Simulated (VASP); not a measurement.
# TiOs (Pm-3m) in VASP: further runs

Runs on TiOs. Level: PBEsol. Tasks: single point.

All numbers are computed with VASP 6.6.1; they aren't measurements. Logs are shortened: lines on timing, memory, paths and dates and some standing lists are left out, and cuts for length are marked.

## Step 1: The cell of the first run

The structure is cubic, space group Pm-3m (No. 221). Conventional cell: a = 3.011 Å, b = 3.011 Å, c = 3.011 Å, α = 90.00°, β = 90.00°, γ = 90.00°. Ti (site symmetry m-3m) has 8 Os at 2.61 Å and 6 Ti at 3.01 Å within 3.4 Å. Os (site symmetry m-3m) has 8 Ti at 2.61 Å and 6 Os at 3.01 Å within 3.4 Å.

## Step 2: Single point, PBEsol

File INCAR:

```
SYSTEM = TiOs
PREC = Accurate
ENCUT = 520
EDIFF = 1E-7
ISMEAR = -1
SIGMA = 0.1
LREAL = .False.
LASPH = .True.
NELM = 80
ALGO = Normal
ISIF = 2
LWAVE = .False.
LCHARG = .True.
GGA = PS
LELF = .True.
LVHAR = .True.
NBANDS = 17
```

File KPOINTS:

```
Automatic mesh
0
Gamma
  16 16 16
  0 0 0
```

File POSCAR:

```
TiOs
1.0
    3.0105130113      0.0000000000      0.0000000000
    0.0000000000      3.0105130113      0.0000000000
    0.0000000000      0.0000000000      3.0105130113
Ti Os
1 1
Direct
    0.5000000000      0.5000000000      0.5000000000
    0.0000000000      0.0000000000      0.0000000000
```

Potentials or basis: VASP PAW PBE potentials, release 64 (Ti_sv, Os).

On the command line:

```sh
> cat potpaw_PBE.64/Ti_sv/POTCAR potpaw_PBE.64/Os/POTCAR > POTCAR
> mpirun -np 1 vasp_std > vasp.out
```

OUTCAR:

```text
SYSTEM = TiOs
   PREC = Accurate
   ENCUT = 520
   EDIFF = 1E-7
   ISMEAR = -1
   LREAL = .False.
   LASPH = .True.
   NELM = 80
   ISIF = 2
   GGA = PS

 ion  position               nearest neighbor table
   1  0.500  0.500  0.500-   2 2.61   2 2.61   2 2.61   2 2.61   2 2.61   2 2.61   2 2.61   2 2.61

   2  0.000  0.000  0.000-   1 2.61   1 2.61   1 2.61   1 2.61   1 2.61   1 2.61   1 2.61   1 2.61

  LATTYP: Found a simple cubic cell.
 ALAT       =     3.0105130113

  Lattice vectors:

 A1 = (   3.0105130113,   0.0000000000,   0.0000000000)
 A2 = (   0.0000000000,   3.0105130113,   0.0000000000)
 A3 = (   0.0000000000,   0.0000000000,   3.0105130113)

Analysis of symmetry for initial positions (statically):
=====================================================================
 Subroutine PRICEL returns:
 Original cell was already a primitive cell.

 Routine SETGRP: Setting up the symmetry group for a
 simple cubic supercell.

 Subroutine GETGRP returns: Found 48 space group operations
 (whereof 48 operations were pure point group operations)
 out of a pool of 48 trial point group operations.

The static configuration has the point symmetry O_h .

Analysis of symmetry for dynamics (positions and initial velocities):
=====================================================================
 Subroutine PRICEL returns:
 Original cell was already a primitive cell.

 Routine SETGRP: Setting up the symmetry group for a
 simple cubic supercell.

 Subroutine GETGRP returns: Found 48 space group operations
 (whereof 48 operations were pure point group operations)
 out of a pool of 48 trial point group operations.

The dynamic configuration has the point symmetry O_h .

 Subroutine INISYM returns: Found 48 space group operations
 (whereof 48 operations are pure point group operations),
 and found     1 'primitive' translations

----------------------------------------------------------------------------------------

                                     Primitive cell

  volume of cell :      27.2848

  direct lattice vectors                    reciprocal lattice vectors
     3.010513011  0.000000000  0.000000000     0.332169300  0.000000000  0.000000000
     0.000000000  3.010513011  0.000000000     0.000000000  0.332169300  0.000000000
     0.000000000  0.000000000  3.010513011     0.000000000  0.000000000  0.332169300

  length of vectors
     3.010513011  3.010513011  3.010513011     0.332169300  0.332169300  0.332169300

  position of ions in fractional coordinates (direct lattice)
     0.500000000  0.500000000  0.500000000
     0.000000000  0.000000000  0.000000000

  ion indices of the primitive-cell ions
   primitive index   ion index
                 1           1
                 2           2

----------------------------------------------------------------------------------------

 KPOINTS: Automatic mesh

Automatic generation of k-mesh.
 Grid dimensions read from file:
 generate k-points for:   16   16   16

 Generating k-lattice:

  Cartesian coordinates                     Fractional coordinates (reciprocal lattice)
     0.020760581  0.000000000  0.000000000     0.062500000  0.000000000  0.000000000
     0.000000000  0.020760581  0.000000000     0.000000000  0.062500000  0.000000000
     0.000000000  0.000000000  0.020760581     0.000000000  0.000000000  0.062500000

  Length of vectors
     0.020760581  0.020760581  0.020760581

  Shift w.r.t. Gamma in fractional coordinates (k-lattice)
     0.000000000  0.000000000  0.000000000

 Subroutine IBZKPT returns following result:
 ===========================================

 Found    165 irreducible k-points:

 Following reciprocal coordinates:
            Coordinates               Weight
  0.000000  0.000000  0.000000      1.000000
  0.062500  0.000000  0.000000      6.000000
  0.125000  0.000000  0.000000      6.000000
  0.187500  0.000000  0.000000      6.000000
  0.250000  0.000000  0.000000      6.000000
  0.312500  0.000000  0.000000      6.000000
[... 16 lines left out ...]
  0.437500  0.125000  0.000000     24.000000
  0.500000  0.125000  0.000000     12.000000
 [... further k-points ...]
   k-points           NKPTS =    165   k-points in BZ     NKDIM =    165   number of bands    NBANDS=     17
   number of dos      NEDOS =    301   number of ions     NIONS =      2
   total plane-waves  NPLWV =  13824
   dimension x,y,z NGX =    24 NGY =   24 NGZ =   24
   dimension x,y,z NGXF=    48 NGYF=   48 NGZF=   48
   ions per type =               1   1
   NGX,Y,Z   is equivalent  to a cutoff of  13.25, 13.25, 13.25 a.u.
   NGXF,Y,Z  is equivalent  to a cutoff of  26.51, 26.51, 26.51 a.u.
 SYSTEM =  TiOs
   PREC   = accura    normal or accurate (medium, high low for compatibility)
   ISTART =      0    job   : 0-new  1-cont  2-samecut
   ICHARG =      2    charge: 1-file 2-atom 10-const
   ISPIN  =      1    spin polarized calculation?
   LNONCOLLINEAR =      F non collinear calculations
   LSORBIT =      F    spin-orbit coupling
   LASPH  =      T    aspherical Exc in radial PAW
   ENCUT  =  520.0 eV  38.22 Ry    6.18 a.u.   5.60  5.60  5.60*2*pi/ulx,y,z
   NELM   =     80;   NELMIN=  2; NELMDL= -5     # of ELM steps
   EDIFF  = 0.1E-06   stopping-criterion for ELM
   LREAL  =      F    real-space projection
   EDIFFG = 0.1E-05   stopping-criterion for IOM
   NSW    =      0    number of steps for IOM
   IBRION =     -1    ionic relax: 0-MD 1-quasi-New 2-CG
   NFREE  =      0    steps in history (QN), initial steepest desc. (CG)
   ISIF   =      2    stress and relaxation
   ISYM   =      2    0-nonsym 1-usesym 2-fastsym
   POTIM  = 0.5000    time-step for ionic-motion
   TEBEG  =    0.0;   TEEND  =   0.0 temperature during run
   PSTRESS=    0.0 pullay stress
   NELECT =      20.0000    total number of electrons
   NUPDOWN=      -1.0000    fix difference up-down
   EMIN   =  10.00;   EMAX   =-10.00  energy-range for DOS
   EFERMI =   0.00;   METHOD = LEGACY
   ISMEAR =    -1;   SIGMA  =   0.10  broadening in eV -4-tet -1-fermi 0-gaus
   EFERMI_NEDOS =   21; number of points for ismear=-14 and -15
   IALGO  =     38    algorithm
   IMIX   =      4    mixing-type and parameters
     AMIX     =   0.40;   BMIX     =  1.00
     AMIX_MAG =   1.60;   BMIX_MAG =  1.00
  volume/ion in A,a.u.               =      13.64        92.06
  Fermi-wavevector in a.u.,A,eV,Ry     =   1.476084  2.789394 29.644688  2.178823
  Thomas-Fermi vector in A             =   2.590654
   LORBIT       =      0    0 simple, 1 ext, 2 COOP (PROOUT), +10 PAW based schemes
   GGA     = PS    functional components
   LHFCALC =     F    Hartree Fock is set to
   AEXX    =    0.0000 exact exchange contribution
   IVDW    =     0    specifies the selected vdW correction
   LEPSILON=     F    determine dielectric tensor
   LRPA    =     F    only Hartree local field effects (RPA)
 non-spin polarized calculation
  energy-cutoff  :      520.00
  volume of cell :       27.28
 maximum number of plane-waves:       756
 NGX is ok and might be reduce to    24
   NGX = 11   NGY = 11   NGZ = 11

 number of electron      19.9999998 magnetization

 Free energy of the ion-electron system (eV)
  ---------------------------------------------------
  ext. energy  EPLUGINS =         0.00000000
  ---------------------------------------------------
  free energy    TOTEN  =       -21.96564128 eV

  energy without entropy =      -21.95140823  energy(sigma->0) =      -21.95852475

 E-fermi :  10.1975     XC(G=0): -13.6031

 val. band max:       10.1670630365   @ k =   0.5000   0.1250   0.0625
 cond. band min:      10.2376389604   @ k =   0.3125   0.0000   0.0000
 fundamental gap:      0.0705759239
 Fermi energy:        10.1974539890

 k-point     1 :       0.0000    0.0000    0.0000
  band No.  band energies     occupation
      1     -46.4430      2.00000
      2     -22.6783      2.00000
      3     -22.6783      2.00000
      4     -22.6783      2.00000
      5       1.2808      2.00000
      6       4.3605      2.00000
[... 9 lines left out ...]
     16      19.7079      0.00000
     17      19.7079      0.00000

 k-point     2 :       0.0625    0.0000    0.0000
  band No.  band energies     occupation
      1     -46.4416      2.00000
      2     -22.6909      2.00000
      3     -22.6781      2.00000
      4     -22.6781      2.00000
      5       1.3734      2.00000
      6       4.4043      2.00000
[... 9 lines left out ...]
     16      19.3879      0.00000
     17      20.0284      0.00000

 k-point     3 :       0.1250    0.0000    0.0000
  band No.  band energies     occupation
      1     -46.4375      2.00000
      2     -22.7267      2.00000
      3     -22.6776      2.00000
      4     -22.6776      2.00000
      5       1.6447      2.00000
      6       4.5342      2.00000
[... 9 lines left out ...]
     16      18.5622      0.00000
     17      20.8638      0.00000

 k-point     4 :       0.1875    0.0000    0.0000
  band No.  band energies     occupation
      1     -46.4314      2.00000
      2     -22.7800      2.00000
      3     -22.6769      2.00000
      4     -22.6769      2.00000
      5       2.0739      2.00000
      6       4.7452      2.00000
[... 9 lines left out ...]
     16      17.4814      0.00000
     17      22.0065      0.00000
[... 343 lines left out ...]
      1     -46.4074      2.00000
      2     -22.9459      2.00000
      3     -22.7127      2.00000
      4     -22.6701      2.00000
      5       4.0008      2.00000
      6       5.7905      2.00000
[... 9 lines left out ...]
     16      14.9656      0.00000
     17      23.8357      0.00000

 k-point    23 :       0.4375    0.1250    0.0000
  band No.  band energies     occupation
      1     -46.4036      2.00000
      2     -22.9789      2.00000
      3     -22.7113      2.00000
      4     -22.6692      2.00000
      5       4.4080      2.00000
      6       6.0563      2.00000
[... 9 lines left out ...]
     16      14.3645      0.00000
     17      24.4512      0.00000

 k-point    24 :       0.5000    0.1250    0.0000
  band No.  band energies     occupation
      1     -46.4022      2.00000
      2     -22.9905      2.00000
      3     -22.7108      2.00000
      4     -22.6688      2.00000
      5       4.5663      2.00000
      6       6.2250      2.00000
[... 9 lines left out ...]
     16      14.1861      0.00000
     17      24.6888      0.00000

 [... further k-points ...]

------------------------ aborting loop because EDIFF is reached ----------------------------------------

  FORCE on cell =-STRESS in cart. coord.  units (eV):
  Direction    XX          YY          ZZ          XY          YZ          ZX
  --------------------------------------------------------------------------------------
  -------------------------------------------------------------------------------------
  Total        2.5849388      2.5849388      2.5849388      0.0000000      0.0000000     -0.0000000
  in kB      151.7886605    151.7886605    151.7886605      0.0000000      0.0000000     -0.0000000
  external PRESSURE =     151.7886605 kB  Pullay stress =       0.0000000 kB

 VOLUME and BASIS-vectors are now :
 -----------------------------------------------------------------------------
  energy-cutoff  :      520.00
  volume of cell :       27.28
      direct lattice vectors                 reciprocal lattice vectors
     3.010513011  0.000000000  0.000000000     0.332169300  0.000000000  0.000000000
     0.000000000  3.010513011  0.000000000     0.000000000  0.332169300  0.000000000
     0.000000000  0.000000000  3.010513011     0.000000000  0.000000000  0.332169300

 POSITION                                       TOTAL-FORCE (eV/Angst)
 -----------------------------------------------------------------------------------
      1.50526      1.50526      1.50526         0.000000      0.000000      0.000000
      0.00000      0.00000      0.00000         0.000000      0.000000      0.000000
 -----------------------------------------------------------------------------------
    total drift:                                0.000000      0.000000     -0.000000

  FREE ENERGIE OF THE ION-ELECTRON SYSTEM (eV)
  ---------------------------------------------------
  free  energy   TOTEN  =       -21.9656412768 eV

  energy  without entropy=      -21.9514082257  energy(sigma->0) =      -21.95852475
```

Wall time 52 s (1 thread of Intel Xeon Platinum 8375C at 2.90GHz (Ice Lake), shared host); peak memory 0.2 GiB.

What came out:

| Quantity | Value |
| --- | --- |
| Free energy | -21.9656 eV |
| Pressure | 15.2 GPa |
| Band gap on the k mesh | zero (bands 10 and 11 overlap by 1.66 eV) |

Caveat: the cell stands under pressure; the PAW data sets were made with another functional, which shifts forces and pressure a little; spin-orbit coupling is left out, which moves the levels of the heavy elements.

## Step 3: Single point, PBEsol

This run uses another cell than the first one, of 13.86 Å³/atom.

File INCAR:

```
SYSTEM = TiOs
  PREC = Accurate
  ENCUT = 520
  EDIFF = 1E-6
  ISMEAR = -1
  SIGMA = 0.1
  LREAL = .FALSE.
  LASPH = .TRUE.
  NELM = 80
  ALGO = Normal
  ISIF = 2
  LWAVE = .FALSE.
  LCHARG = .TRUE.
  GGA = PS
  LELF = .TRUE.
  LVHAR = .TRUE.
  NBANDS = 17
```

File KPOINTS:

```
Automatic mesh
0
G
  16 16 16
  0 0 0
```

File POSCAR:

```
TiOs
1.0
    3.0263529980      0.0000000000      0.0000000000
    0.0000000000      3.0263529980      0.0000000000
    0.0000000000      0.0000000000      3.0263529980
Ti Os
1 1
Direct
    0.5000000000      0.5000000000      0.5000000000
    0.0000000000      0.0000000000      0.0000000000
```

Potentials or basis: VASP PAW PBE potentials, release 64 (Ti_sv, Os).

On the command line:

```sh
> cat potpaw_PBE.64/Ti_sv/POTCAR potpaw_PBE.64/Os/POTCAR > POTCAR
> mpirun -np 1 vasp_std > vasp.out
```

It took 46 s on 1 thread of Intel Xeon Platinum 8375C at 2.90GHz (Ice Lake), shared host; peak memory 0.21 GiB.

It converged, with:

| Item | Value |
| --- | --- |
| Free energy | -21.9999 eV |
| Pressure | 10.0 GPa |
| Band gap on the k mesh | zero (bands 10 and 11 overlap by 1.61 eV) |

Levels at points of the mesh, in eV from the Fermi level:
```
           k point  band 7  band 8  band 9  band 10  band 11  band 12  band 13  band 14
(0.00, 0.00, 0.00)   -5.71   -1.43   -1.43    -1.43     1.94     1.94     3.95     3.95
(0.50, 0.00, 0.00)   -3.52   -1.74   -1.74    -1.04    -0.11     0.66     0.66     2.05
(0.50, 0.50, 0.00)   -3.42   -3.42    1.03     1.03     1.21     1.32     2.28     3.11
(0.50, 0.50, 0.50)   -3.87   -1.67   -1.67    -1.67     1.44     1.44     3.19     3.19
```

Caveat: the cell stands under pressure; the PAW data sets were made with another functional, which shifts forces and pressure a little; spin-orbit coupling is left out, which moves the levels of the heavy elements.

## Step 4: Single point, PBEsol

This run uses another cell than the first one, of 14.00 Å³/atom.

File INCAR:

```
SYSTEM = TiOs
PREC = Accurate
ENCUT = 520
EDIFF = 1E-7
ISMEAR = -1
SIGMA = 0.1
LREAL = .FALSE.
LASPH = .TRUE.
NELM = 60
ALGO = Normal
ISIF = 2
LWAVE = .FALSE.
LCHARG = .FALSE.
GGA = PS
NBANDS = 17
```

File KPOINTS:

```
regular mesh
0
G
  16 16 16
  0 0 0
```

File POSCAR:

```
TiOs
1.0
    3.0363428123      0.0000000000      0.0000000000
    0.0000000000      3.0363428123      0.0000000000
    0.0000000000      0.0000000000      3.0363428123
Ti Os
1 1
Direct
    0.5000000000      0.5000000000      0.5000000000
    0.0000000000      0.0000000000      0.0000000000
```

On the command line:

```sh
> cat potpaw_PBE.64/Ti_sv/POTCAR potpaw_PBE.64/Os/POTCAR > POTCAR
> mpirun -np 1 vasp_std > vasp.out
```

Wall time 60 s (1 thread of Intel Xeon Platinum 8375C at 2.90GHz (Ice Lake), shared host); peak memory 0.21 GiB.

The run converged. Its results:

```
Free energy            : -22.0148 eV
Pressure               : 7.1 GPa
Band gap on the k mesh : zero (bands 10 and 11 overlap by 1.57 eV)
```

Levels at points of the mesh, in eV from the Fermi level:
| k point | band 7 | band 8 | band 9 | band 10 | band 11 | band 12 | band 13 | band 14 |
| --- | --- | --- | --- | --- | --- | --- | --- | --- |
| (0.00, 0.00, 0.00) | -5.63 | -1.42 | -1.42 | -1.42 | 1.92 | 1.92 | 3.89 | 3.89 |
| (0.50, 0.00, 0.00) | -3.50 | -1.72 | -1.72 | -1.01 | -0.11 | 0.66 | 0.66 | 2.03 |
| (0.50, 0.50, 0.00) | -3.37 | -3.37 | 1.00 | 1.00 | 1.19 | 1.29 | 2.25 | 3.07 |
| (0.50, 0.50, 0.50) | -3.83 | -1.65 | -1.65 | -1.65 | 1.42 | 1.42 | 3.16 | 3.16 |

Caveat: the cell stands under pressure; the PAW data sets were made with another functional, which shifts forces and pressure a little; spin-orbit coupling is left out, which moves the levels of the heavy elements.

## Step 5: Summary

| cell | gap on the mesh (eV) | pressure (GPa) |
| --- | --- | --- |
| a = 3.011 Å, 2 atoms | none | 15.2 |
| a = 3.026 Å, 2 atoms | none | 10.0 |
| a = 3.036 Å, 2 atoms | none | 7.1 |

Alike in all rows: task single point; level PBEsol; potentials or basis VASP PAW PBE potentials, release 64 (Ti_sv, Os); no spin polarisation; k mesh 16 × 16 × 16; cutoff (eV) 520; smearing fermi-dirac 0.1 eV.

Caveats: the cell stands under pressure; the PAW data sets were made with another functional, which shifts forces and pressure a little; spin-orbit coupling is left out, which moves the levels of the heavy elements.

Absolute energies hang on the potentials; compare differences alone.

The gap in the log of VASP goes by the Fermi energy; the results here count the filled bands.